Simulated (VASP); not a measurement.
# Al3Rh3N: single point with PBEsol

Al3Rh3N, a slab with vacuum:

```xyz
7
Lattice="2.9717 0.0000 0.0000 0.0000 2.9717 0.0000 0.0000 0.0000 26.4293" Properties=species:S:1:pos:R:3 pbc="T T T"
Rh    1.4859    1.4859    8.5000
Rh    1.4859    1.4859   11.4717
Rh    1.4859    1.4859   14.5264
Al    0.0000    0.0000    9.9859
Al    0.0000    0.0000   12.9444
Al    0.0000    0.0000   15.9253
N     1.4859    1.4859   17.2148
```

```
Program             : VASP 6.6.1
Task                : single point
Functional          : PBEsol
Potentials or basis : VASP PAW PBE potentials, release 64 (Rh_pv, Al, N)
Cutoff              : 520 eV
k mesh              : 10 × 10 × 1
Occupations         : gaussian, width 0.1 eV
Spin                : no spin polarisation
```

```yaml
Largest_force: 4.073 eV/Å
Band_gap_on_the_k_mesh: none (metal or under the smearing width)
Work_function_of_the_upper_face: 6.98 eV
Work_function_of_the_lower_face: 4.64 eV
```

Forces in eV/Å, atoms in the order of the input:
```
Rh   0.000  0.000  1.320
Rh   0.000  0.000  0.521
Rh   0.000  0.000 -0.673
Al   0.000  0.000 -1.575
Al   0.000  0.000  0.280
Al   0.000  0.000  4.073
N    0.000  0.000 -3.945
```

Levels at points of the mesh, in eV from the Fermi level:
```tsv
k point	band 28	band 29	band 30	band 31	band 32	band 33
(0.00, 0.00, 0.00)	-0.33	-0.04	0.10	0.10	0.40	1.33
(0.50, 0.00, 0.00)	-0.54	-0.27	-0.25	0.23	0.57	0.76
(0.50, 0.50, 0.00)	-0.37	0.05	0.85	1.27	1.27	1.91
```

It took 3.7 min on 1 thread of Intel(R) Xeon(R) Platinum 8559C (Emerald Rapids) (shared host), peak memory 0.44 GiB.

Caveat: the PAW data sets were made with another functional, which shifts forces and pressure a little.
